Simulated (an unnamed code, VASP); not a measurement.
# Cross-check of ZnH2O2 between VASP and the unnamed code, part 2 of 2

One calculation is typed for both programs; each brings its own data sets. How far apart do they land? Of the first pair: The structure shown is the start of the unnamed-code relaxation below; VASP solves that cell, so the two are compared at the walk's first step.

VASP 6.6.1 and the unnamed code.

So far: Set-up; the unnamed code: relaxation, PBE; VASP: single point, PBE, start cell, pair 1.

### Step 3. VASP: single point, PBE, start cell, pair 1 (continued)

Level of this step: PBE; plane waves and PAW (Zn, O, H) (VASP).

Numbers of over 12 decimals in the logs are rounded to 6 here.

From OUTCAR (step 3):

```text
ion  position               nearest neighbor table
   1  0.317  0.328  0.319-   3 2.17   2 2.17   2 2.22   3 2.22   3 2.25   2 2.25
   2  0.000  0.000  0.352-   4 0.93   1 2.17   1 2.22   1 2.25
   3  0.646  0.646  0.285-   5 0.93   1 2.17   1 2.22   1 2.25
   4  0.091  0.911  0.380-   2 0.93
   5  0.735  0.555  0.257-   3 0.93

  LATTYP: Found a base centered orthorhombic cell.
 ALAT       =     3.3311041055
 B/A-ratio  =     1.7628503359
 C/A-ratio  =     9.4738753280

 Subroutine GETGRP returns: Found  2 space group operations
 (whereof  1 operations were pure point group operations)

The static configuration has the point symmetry C_1 .
 The point group associated with its full space group is C_2 .

 Found     25 irreducible k-points:

   k-points           NKPTS =     25   k-points in BZ     NKDIM =     25   number of bands    NBANDS=     19

   dimension x,y,z NGX =    28 NGY =   28 NGZ =  240
   dimension x,y,z NGXF=    56 NGYF=   56 NGZF=  480

   ENCUT  =  520.0 eV  38.22 Ry    6.18 a.u.   6.28  6.28 58.68*2*pi/ulx,y,z

   NELECT =      26.0000    total number of electrons

 k-points in reciprocal lattice and weights: Automatic mesh
   0.00000000  0.00000000  0.00000000       0.012
   0.11111111  0.00000000  0.00000000       0.049
   0.22222222  0.00000000  0.00000000       0.049
   0.33333333  0.00000000  0.00000000       0.049
   0.44444444  0.00000000  0.00000000       0.049
   0.11111111  0.11111111  0.00000000       0.025
   0.22222222  0.11111111  0.00000000       0.049
   0.33333333  0.11111111  0.00000000       0.049
   0.44444444  0.11111111  0.00000000       0.049
[...]
0.44444444  0.44444444  0.00000000       0.025
  -0.44444444  0.44444444  0.00000000       0.025

 dipolmoment           0.000000      0.000000     -0.000000 electrons x Angstroem

 average (electrostatic) potential at core
       1 -40.5161       2 -77.9898       3 -77.9898       4 -43.0968       5 -43.0968

 E-fermi :  -2.7563

 k-point     1 :       0.0000    0.0000    0.0000
  band No.  band energies     occupation
    ...
      9      -7.6962      2.00000
     10      -4.9461      2.00000
     11      -4.8248      2.00000
     12      -4.2286      2.00000
     13      -4.0960      2.00000
     14      -1.4166      0.00000
     15      -0.3147      0.00000
     16       0.5369      0.00000
     17       0.7795      0.00000
     18       0.7944      0.00000
    ...

 k-point     2 :       0.1111    0.0000    0.0000
  band No.  band energies     occupation
    ...
      9      -7.7102      2.00000
     10      -5.2493      2.00000
     11      -4.9772      2.00000
     12      -4.4432      2.00000
     13      -4.1283      2.00000
     14      -0.9842      0.00000
     15      -0.0807      0.00000
     16       0.7633      0.00000
     17       1.0069      0.00000
     18       1.0192      0.00000
    ...

 k-point     3 :       0.2222    0.0000    0.0000
  band No.  band energies     occupation
    ...
      9      -7.5829      2.00000
     10      -5.8972      2.00000
     11      -5.2320      2.00000
     12      -4.9884      2.00000
     13      -4.1432      2.00000
     14      -0.0186      0.00000
     15       0.5495      0.00000
     16       1.4292      0.00000
     17       1.6520      0.00000
     18       1.6842      0.00000
    ...

  Total       -2.6471383     -2.1164439      3.2874206     -0.4438779      0.0107772      0.0189991
  in kB      -13.7407200    -10.9860007     17.0642862     -2.3040739      0.0559422      0.0986203
  external PRESSURE =      -2.5541448 kB  Pullay stress =       0.0000000 kB

  energy-cutoff  :      520.00
  volume of cell :      308.66
      direct lattice vectors                 reciprocal lattice vectors
     3.375627000  0.000000000  0.000000000     0.296241261 -0.177091131  0.000000000
     1.732043000  2.897393000  0.000000000     0.000000000  0.345137853  0.000000000
     0.000000000  0.000000000 31.558465000     0.000000000  0.000000000  0.031687219

 POSITION                                       TOTAL-FORCE (eV/Angst)
 -----------------------------------------------------------------------------------
      1.63993      0.95105     10.06031        -0.036267      0.063934      0.000000
      0.00000      0.00000     11.12343        -0.313016      0.516657     -3.020685
      3.29770      1.87066      8.99719        -0.282852      0.533768      3.020685
      1.88409      2.63835     11.99993         0.329139     -0.549765      2.522861
      3.44203      1.60724      8.12069         0.302996     -0.564595     -2.522861
 -----------------------------------------------------------------------------------
    total drift:                                0.000713     -0.000746     -0.000064

  FREE ENERGIE OF THE ION-ELECTRON SYSTEM (eV)
  ---------------------------------------------------
  free  energy   TOTEN  =       -23.0472709078 eV

  energy  without entropy=      -23.0472709078  energy(sigma->0) =      -23.04727091

 vacuum level on the upper side and lower side of the slab         0.591         0.591

 total charge
# of ion       s       p       d       tot
------------------------------------------
    1        0.350   0.302   9.873  10.525
    2        1.558   3.552   0.000   5.110
    3        1.558   3.552   0.000   5.110
    4        0.681   0.161   0.000   0.842
    5        0.681   0.161   0.000   0.842
--------------------------------------------------
tot          4.827   7.728   9.873  22.429

[... 3 further parts left out ...]
```

The gap is read on the k-mesh alone, so it is an upper bound where the band edges lie off the mesh.

### Step 4. Side by side

Known differences besides the potentials themselves: the unnamed code cuts the interaction across the vacuum, VASP repeats the sheet with a dipole correction (LDIPOL); the cutoff is 420 eV in the unnamed code and 520 eV in VASP. Total energies have different zeros and are not compared.

Forces (eV/Å; atoms numbered as in POSCAR):

```tsv
atom	unnamed code x, y, z	VASP x, y, z
Zn1	-0.045, 0.079, 0.000	-0.036, 0.064, 0.000
O2	-0.272, 0.450, -2.844	-0.313, 0.517, -3.021
O3	-0.247, 0.464, 2.844	-0.283, 0.534, 3.021
H4	0.294, -0.489, 2.309	0.329, -0.550, 2.523
H5	0.269, -0.504, -2.309	0.303, -0.565, -2.523
```

The forces differ by 108 meV/Å r.m.s., which is 7.4 % of the r.m.s. force of 1.473 eV/Å (both taken over all components). Where the cell holds vacuum, a pressure given here is an average over it and none of the material.

### Step 5. The unnamed code: relaxation, PBE

This run makes the geometry at which the two programs are then compared.

The structure compared here is the end of the unnamed-code relaxation.

This is the run of step 2 again, met here at its other cell.

### Step 6. VASP: single point, PBE, relaxed cell, pair 2

The same cell, functional, mesh and smearing now go to VASP, with its own data sets.

The input, INCAR:

```
SYSTEM = ZnH2O2
PREC = Accurate
ENCUT = 520
EDIFF = 1E-06
NELM = 120
ISMEAR = -1
SIGMA = 0.05
LREAL = .FALSE.
ALGO = Normal
GGA = PE
NBANDS = 19
LORBIT = 11
LWAVE = .FALSE.
LCHARG = .FALSE.
ISIF = 2
LDIPOL = .TRUE.
IDIPOL = 3
DIPOL = 0.5 0.5 0.319
LVHAR = .TRUE.
LASPH = .TRUE.
GGA_COMPAT = .FALSE.
EFERMI = MIDGAP
NELMDL = -8
KPAR = 2
```

The input, POSCAR:

```
ZnH2O2
1.0
    3.2377604802     -0.0248922568      0.0000000000
    1.6399375588      2.7918304666      0.0000000000
    0.0000000000      0.0000000000     31.5584653347
Zn O H
1 2 2
Direct
    0.3577933323      0.2878436197      0.3187832180
    0.0244717126      0.9545120947      0.3513485548
    0.6911248573      0.6211652394      0.2862178812
    0.0245269761      0.9545639503      0.3819943380
    0.6910730017      0.6211099759      0.2555720981
```

The input, KPOINTS:

```
Automatic mesh
0
Gamma
9 9 1
0 0 0
```

PAW data sets: Zn, O and H (PBE family, release 64).

Launch:

```bash
mpirun -np 2 vasp_std
```

What it wrote:

```text
[... set-up lines as in an earlier step ...]
 entering main loop
       N       E                     dE             d eps       ncg     rms          rms(c)
DAV:   1     0.212173405954E+03    0.21217E+03   -0.10052E+04   958   0.104E+03
DAV:   2     0.726275925739E+01   -0.20491E+03   -0.19369E+03  1357   0.245E+02
DAV:   3    -0.261495123033E+02   -0.33412E+02   -0.33302E+02  1110   0.116E+02
DAV:   4    -0.270686288992E+02   -0.91912E+00   -0.91751E+00  1291   0.226E+01
[...]
DAV:  24    -0.233341751819E+02   -0.87152E-05   -0.56014E-07   937   0.543E-03    0.409E-04
DAV:  25    -0.233341821402E+02   -0.69582E-05   -0.25860E-07   843   0.464E-03    0.326E-04
DAV:  26    -0.233341831024E+02   -0.96224E-06   -0.22971E-08   968   0.162E-03
   1 F= -.23334183E+02 E0= -.23334183E+02  d E =-.441301E-10
```

From OUTCAR (step 6):

```text
  Total        0.0257901      0.0236962      0.2657865      0.0017513     -0.0001709     -0.0003014
  in kB        0.1441970      0.1324900      1.4860620      0.0097919     -0.0009558     -0.0016850
  external PRESSURE =       0.5875830 kB  Pullay stress =       0.0000000 kB

 POSITION                                       TOTAL-FORCE (eV/Angst)
 -----------------------------------------------------------------------------------
      1.63049      0.79470     10.06031        -0.000149      0.000262      0.000000
      1.64457      2.66423     11.08802        -0.000216      0.000172     -0.077841
      3.25637      1.71698      9.03260        -0.000037      0.000274      0.077841
      1.64484      2.66437     12.05516         0.000170     -0.000372      0.126009
      3.25611      1.71683      8.06546         0.000232     -0.000337     -0.126009
 -----------------------------------------------------------------------------------
    total drift:                               -0.000863      0.001522     -0.000031

  FREE ENERGIE OF THE ION-ELECTRON SYSTEM (eV)
  ---------------------------------------------------
  free  energy   TOTEN  =       -23.3341831024 eV

  energy  without entropy=      -23.3341831024  energy(sigma->0) =      -23.33418310

[... 1 part as in an earlier step ...]

[... 2 further parts left out ...]
[key lines of the parts left out:]
E-fermi :  -2.2202
```

### Step 7. Comparison

Both answers:

```tsv
quantity	unnamed code	VASP	difference
gap on the k mesh (eV)	2.367	2.329	+0.038
```

Forces (eV/Å; atoms numbered as in POSCAR):

```tsv
atom	unnamed code x, y, z	VASP x, y, z
Zn1	0.000, 0.000, 0.000	0.000, 0.000, 0.000
O2	0.000, 0.000, 0.000	0.000, 0.000, -0.078
O3	0.000, 0.000, 0.000	0.000, 0.000, 0.078
H4	0.000, 0.000, 0.000	0.000, 0.000, 0.126
H5	0.000, 0.000, 0.000	0.000, 0.000, -0.126
```

The forces differ by 54 meV/Å r.m.s., where the r.m.s. force is 0.000 eV/Å in the unnamed code and 0.054 eV/Å in VASP: the atoms lie near their places of rest in the unnamed code, so a percentage would say little (all taken over all components). A gap on the mesh is an upper bound, since the band edges may lie between its points. Where the cell holds vacuum, a pressure given here is an average over it and none of the material.

### Step 8. Results

* r.m.s. force difference (single point, PBE, start cell, pair 1): 7.4 % of the r.m.s. force
* r.m.s. force difference (single point, PBE, relaxed cell, pair 2): 54 meV/Å

In words: The r.m.s. force difference is 54 meV/Å (single point, PBE, relaxed cell, pair 2), beyond the 12 meV/Å picked in this series as the mark of a large difference. What causes the difference of the single point, PBE, start cell, pair 1 pair stays open here. What causes the difference of the single point, PBE, relaxed cell, pair 2 pair stays open here. Such differences can come from data sets, numerical settings and the points named under the comparisons, not from the functional's error against experiment.

[Lines on the potential files, build, host, timing and source positions are cut from VASP's logs without a mark.]

[Logs are printed without paths, hosts, clocks, repeated set-up lines and the standing remarks that a program may print on its own settings, such as how far it seeks lower states.]

[Hosts, paths, dates, database ids (printed as entryN), source tags and the programs' standing remarks are cut or masked in the printed files.]

[VASP runs that did not converge can be left out without a line of their own.]
